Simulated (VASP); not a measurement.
# SrMn2As2 (P-3m1) in VASP: single point with r2SCAN

Aim: the single point of SrMn2As2 with r2SCAN.

Everything below comes from runs of VASP 6.6.1. Logs are shortened: lines on timing, memory, paths and dates and some standing lists are left out, and cuts for length are marked.

**1. The cell of the first run**

It takes space group P-3m1 (No. 164, trigonal). The conventional cell has a = 4.076 Å, b = 4.076 Å, c = 7.351 Å, α = 90.00°, β = 90.00°, γ = 120.00°. Sr (site symmetry -3m) has 6 As at 3.14 Å and 6 Mn at 3.70 Å and 6 Sr at 4.08 Å within 4.1 Å. Within 3.2 Å of Mn (site symmetry 3m) lie 4 As at 2.43 to 2.48 Å and 3 Mn at 2.88 Å. As (site symmetry 3m) has 4 Mn at 2.43 to 2.48 Å and 3 Sr at 3.14 Å within 3.2 Å.

**2. Single point, r2SCAN, collinear spin, ferromagnetic start**

The input, POSCAR:

```
SrMn2As2
1.0
    4.0763099900      0.0000000000      0.0000000000
   -2.0381549900      3.5301880000      0.0000000000
    0.0000000000      0.0000000000      7.3514670000
Sr Mn As
1 2 2
Direct
    0.0000000000      0.0000000000      0.0000000000
    0.6666666667      0.3333333333      0.3876830000
    0.3333333333      0.6666666667      0.6123170000
    0.6666666667      0.3333333333      0.7179570000
    0.3333333333      0.6666666667      0.2820430000
```

The input, INCAR.step1:

```
PREC = Accurate ; ENCUT = 550
ISMEAR = -1 ; SIGMA = 0.15
LREAL = False ; LASPH = True
NELM = 200 ; ISPIN = 2
MAGMOM = 0 3.2 3.2 0 0 ; LMAXMIX = 4
NBANDS = 35 ; GGA = PE
ALGO = Normal ; EDIFF = 1E-5
LWAVE = True ; LCHARG = False
GGA_COMPAT = False
```

The input, INCAR.step2:

```
PREC = Accurate ; ENCUT = 550
EDIFF = 1E-6 ; ISMEAR = -1
SIGMA = 0.15 ; LREAL = False
LASPH = True ; NELM = 200
ALGO = Normal ; ISIF = 2
LWAVE = False ; LCHARG = True
ISPIN = 2 ; MAGMOM = 0 3.2 3.2 0 0
LORBIT = 11 ; LMAXMIX = 4
METAGGA = R2SCAN ; LMIXTAU = True
LELF = True ; LVHAR = True
NBANDS = 35 ; ISTART = 1
GGA_COMPAT = False
```

The input, KPOINTS:

```
Automatic mesh
0
Gamma
  7 7 4
```

Potentials or basis: VASP PAW PBE potentials, release 64 (Sr_sv, Mn_pv, As).

On the command line:

```sh
cat potpaw_PBE.64/Sr_sv/POTCAR potpaw_PBE.64/Mn_pv/POTCAR potpaw_PBE.64/As/POTCAR > POTCAR
cp INCAR.step1 INCAR
mpirun -np 1 vasp_std > vasp.out
cp INCAR.step2 INCAR
mpirun -np 1 vasp_std > vasp.out
```

OUTCAR:

```text
PREC = Accurate
   ENCUT = 550
   EDIFF = 1E-6
   ISMEAR = -1
   LREAL = False
   LASPH = True
   NELM = 200
   ISIF = 2
   ISPIN = 2
   LORBIT = 11
   METAGGA = R2SCAN
   ISTART = 1

 ion  position               nearest neighbor table
   1  0.000  0.000  0.000-   5 3.14   4 3.14   5 3.14   4 3.14   4 3.14   5 3.14   3 3.70   2 3.70
                             3 3.70   2 3.70   3 3.70   2 3.70
   2  0.667  0.333  0.388-   4 2.43   5 2.48   5 2.48   5 2.48   3 2.88   3 2.88   3 2.88   1 3.70
                             1 3.70   1 3.70
   3  0.333  0.667  0.612-   5 2.43   4 2.48   4 2.48   4 2.48   2 2.88   2 2.88   2 2.88   1 3.70
                             1 3.70   1 3.70
   4  0.667  0.333  0.718-   2 2.43   3 2.48   3 2.48   3 2.48   1 3.14   1 3.14   1 3.14
   5  0.333  0.667  0.282-   3 2.43   2 2.48   2 2.48   2 2.48   1 3.14   1 3.14   1 3.14

  LATTYP: Found a hexagonal cell.
 ALAT       =     4.0763099900
 C/A-ratio  =     1.8034612230

  Lattice vectors:

 A1 = (   4.0763099900,   0.0000000000,   0.0000000000)
 A2 = (  -2.0381549900,   3.5301880000,   0.0000000000)
 A3 = (   0.0000000000,   0.0000000000,   7.3514670000)

Analysis of symmetry for initial positions (statically):
=====================================================================
 Subroutine PRICEL returns:
 Original cell was already a primitive cell.

 Routine SETGRP: Setting up the symmetry group for a
 hexagonal supercell.

 Subroutine GETGRP returns: Found 12 space group operations
 (whereof 12 operations were pure point group operations)
 out of a pool of 24 trial point group operations.

The static configuration has the point symmetry D_3d.

Analysis of symmetry for dynamics (positions and initial velocities):
=====================================================================
 Subroutine PRICEL returns:
 Original cell was already a primitive cell.

 Routine SETGRP: Setting up the symmetry group for a
 hexagonal supercell.

 Subroutine GETGRP returns: Found 12 space group operations
 (whereof 12 operations were pure point group operations)
 out of a pool of 24 trial point group operations.

The dynamic configuration has the point symmetry D_3d.

Analysis of structural, dynamic, and magnetic symmetry:
=====================================================================
 Subroutine PRICEL returns:
 Original cell was already a primitive cell.

 Routine SETGRP: Setting up the symmetry group for a
[... 140 lines left out ...]
   IVDW    =     0    specifies the selected vdW correction
   LEPSILON=     F    determine dielectric tensor
   LRPA    =     F    only Hartree local field effects (RPA)
 spin polarized calculation
  energy-cutoff  :      550.00
  volume of cell :      105.79
 maximum number of plane-waves:      3118
 NGX is ok and might be reduce to    32
   NGX = 15   NGY = 15   NGZ = 29

 number of electron      45.9999998 magnetization       8.5176086

 Free energy of the ion-electron system (eV)
  ---------------------------------------------------
  ext. energy  EPLUGINS =         0.00000000
  ---------------------------------------------------
  free energy    TOTEN  =       -77.69733185 eV

  energy without entropy =      -77.44504756  energy(sigma->0) =      -77.57118970

 E-fermi :   5.3465     XC(G=0): -10.6880

 val. band max:        5.3388606389   @ k =   0.2857   0.0000   0.0000
 cond. band min:       5.3724830581   @ k =   0.0000   0.2857   0.2500
 fundamental gap:      0.0336224192
 Fermi energy:         5.3464832095

 spin component 1

 k-point     1 :       0.0000    0.0000    0.0000
  band No.  band energies     occupation
      1     -47.4468      1.00000
      2     -47.4468      1.00000
      3     -47.4222      1.00000
      4     -47.4107      1.00000
      5     -47.4107      1.00000
      6     -47.3890      1.00000
[... 901 lines left out ...]
     34      11.3000      0.00000
     35      11.4469      0.00000

 [... further k-points ...]

 spin component 2

 k-point     1 :       0.0000    0.0000    0.0000
  band No.  band energies     occupation
      1     -42.0864      1.00000
      2     -42.0470      1.00000
      3     -42.0145      1.00000
      4     -42.0145      1.00000
      5     -41.9703      1.00000
      6     -41.9703      1.00000
[... 901 lines left out ...]
     34      11.4572      0.00000
     35      11.8379      0.00000

 [... further k-points ...]

------------------------ aborting loop because EDIFF is reached ----------------------------------------

  FORCE on cell =-STRESS in cart. coord.  units (eV):
  Direction    XX          YY          ZZ          XY          YZ          ZX
  --------------------------------------------------------------------------------------
  -------------------------------------------------------------------------------------
  Total        5.2339775      5.2339775      5.5811354      0.0000000      0.0000000     -0.0000000
  in kB       79.2690011     79.2690009     84.5267340      0.0000001      0.0000000     -0.0000000
  external PRESSURE =      81.0215786 kB  Pullay stress =       0.0000000 kB

 VOLUME and BASIS-vectors are now :
 -----------------------------------------------------------------------------
  energy-cutoff  :      550.00
  volume of cell :      105.79
      direct lattice vectors                 reciprocal lattice vectors
     4.076309990  0.000000000  0.000000000     0.245319910  0.141635516  0.000000000
    -2.038154990  3.530188000  0.000000000     0.000000000  0.283271033  0.000000000
     0.000000000  0.000000000  7.351467000     0.000000000  0.000000000  0.136027272

 POSITION                                       TOTAL-FORCE (eV/Angst)
 -----------------------------------------------------------------------------------
      0.00000      0.00000      0.00000        -0.000000      0.000000      0.000000
      2.03815      1.17673      2.85004        -0.000000      0.000000     -0.667981
      0.00000      2.35346      4.50143         0.000000     -0.000000      0.667981
      2.03815      1.17673      5.27804        -0.000000      0.000000      1.203467
      0.00000      2.35346      2.07343         0.000000      0.000000     -1.203467
 -----------------------------------------------------------------------------------
    total drift:                               -0.000000      0.000000      0.000000

  FREE ENERGIE OF THE ION-ELECTRON SYSTEM (eV)
  ---------------------------------------------------
  free  energy   TOTEN  =       -77.6973318526 eV

  energy  without entropy=      -77.4450475555  energy(sigma->0) =      -77.57118970

 total charge

# of ion       s       p       d       tot
------------------------------------------
    1        2.014   5.873   0.237   8.124
    2        0.323   6.277   4.969  11.569
    3        0.323   6.277   4.969  11.569
    4        1.199   1.724   0.040   2.963
    5        1.199   1.724   0.040   2.963
--------------------------------------------------
tot          5.059  21.874  10.255  37.188

 magnetization (x)

# of ion       s       p       d       tot
------------------------------------------
    1        0.003   0.005   0.040   0.049
    2        0.041   0.060   3.833   3.934
    3        0.041   0.060   3.833   3.934
    4        0.003  -0.074   0.016  -0.054
    5        0.003  -0.074   0.016  -0.054
--------------------------------------------------
tot          0.092  -0.022   7.739   7.809
```

OUTCAR.step1:

```text
PREC = Accurate
   ENCUT = 550
   ISMEAR = -1
   LREAL = False
   LASPH = True
   NELM = 200
[... 2080 lines left out ...]
      0.00000      2.35346      4.50143        -0.000000     -0.000000     -0.050372
      2.03815      1.17673      5.27804         0.000000      0.000000      0.016741
      0.00000      2.35346      2.07343         0.000000      0.000000     -0.016741
 -----------------------------------------------------------------------------------
    total drift:                               -0.000000      0.000000      0.000000

  FREE ENERGIE OF THE ION-ELECTRON SYSTEM (eV)
  ---------------------------------------------------
  free  energy   TOTEN  =       -31.3608848239 eV

  energy  without entropy=      -31.0366796251  energy(sigma->0) =      -31.19878222
```

OSZICAR.step1:

```text
N       E                     dE             d eps       ncg     rms          rms(c)
DAV:   1     0.452168999715E+03    0.45217E+03   -0.24779E+04  4000   0.140E+03
DAV:   2    -0.413416024073E+01   -0.45630E+03   -0.43494E+03  3987   0.389E+02
DAV:   3    -0.336720402827E+02   -0.29538E+02   -0.28730E+02  4716   0.104E+02
DAV:   4    -0.347922293919E+02   -0.11202E+01   -0.11113E+01  5898   0.164E+01
DAV:   5    -0.348164119127E+02   -0.24183E-01   -0.24139E-01  5066   0.213E+00    0.288E+01
DAV:   6    -0.415622105687E+02   -0.67458E+01   -0.78018E+01  4818   0.600E+01    0.380E+01
DAV:   7    -0.312409540085E+02    0.10321E+02   -0.47620E+01  4600   0.544E+01    0.119E+01
DAV:   8    -0.314433828450E+02   -0.20243E+00   -0.36458E+00  4486   0.824E+00    0.689E+00
DAV:   9    -0.313138543790E+02    0.12953E+00   -0.58250E-01  4910   0.497E+00    0.286E+00
DAV:  10    -0.313381294055E+02   -0.24275E-01   -0.10604E-01  5534   0.155E+00    0.122E+00
DAV:  11    -0.313530612425E+02   -0.14932E-01   -0.12656E-02  4794   0.586E-01    0.508E-01
DAV:  12    -0.313600537248E+02   -0.69925E-02   -0.10653E-02  4649   0.436E-01    0.253E-01
DAV:  13    -0.313607665410E+02   -0.71282E-03   -0.23443E-03  4902   0.265E-01    0.142E-01
DAV:  14    -0.313608821209E+02   -0.11558E-03   -0.55086E-04  4480   0.109E-01    0.763E-02
DAV:  15    -0.313608848239E+02   -0.27030E-05   -0.75259E-05  4395   0.542E-02
   1 F= -.31360885E+02 E0= -.31198782E+02  d E =-.324205E+00  mag=     5.9114
```

Run time: 13 min. Hardware: 1 thread of Intel Xeon 8259CL, shared host; peak memory 0.41 GiB.

What came out:

```yaml
Free_energy: -77.6973 eV
Pressure: 8.1 GPa
Largest_force: 1.203 eV/Å
Net_moment: 8.52 μB per cell
Site_moments: Sr +0.05; Mn +3.93; As -0.05 μB
Valence_electrons_inside_the_program's_atomic_spheres: Sr 8.12; Mn 11.57; As 2.96
```

Forces on the atoms (eV/Å):
```
Sr   0.000  0.000  0.000
Mn   0.000  0.000 -0.668
Mn   0.000  0.000  0.668
As   0.000  0.000  1.203
As   0.000  0.000 -1.203
```

Levels at points of the mesh, in eV from the Fermi level:
Spin up:
```tsv
k point	band 24	band 25	band 26	band 27	band 28	band 29	band 30	band 31
(0.00, 0.00, 0.00)	-0.04	-0.04	0.93	1.25	1.36	1.36	2.57	2.97
(0.00, 0.00, 0.50)	-0.85	0.46	0.46	0.49	0.49	2.53	2.92	3.62
```
Spin down:
```tsv
k point	band 15	band 16	band 17	band 18	band 19	band 20	band 21	band 22	band 23	band 24
(0.00, 0.00, 0.00)	-2.69	-2.69	-2.68	-2.68	0.40	0.40	1.32	1.91	1.91	1.99
(0.00, 0.00, 0.50)	-2.87	-2.87	-2.48	-2.48	0.58	0.58	1.47	1.57	1.61	1.61
```

Caveat: the cell stands under pressure; the PAW data sets were made with another functional, which shifts forces and pressure a little; the run started ferromagnetic, and an antiferromagnetic order may lie lower in energy.
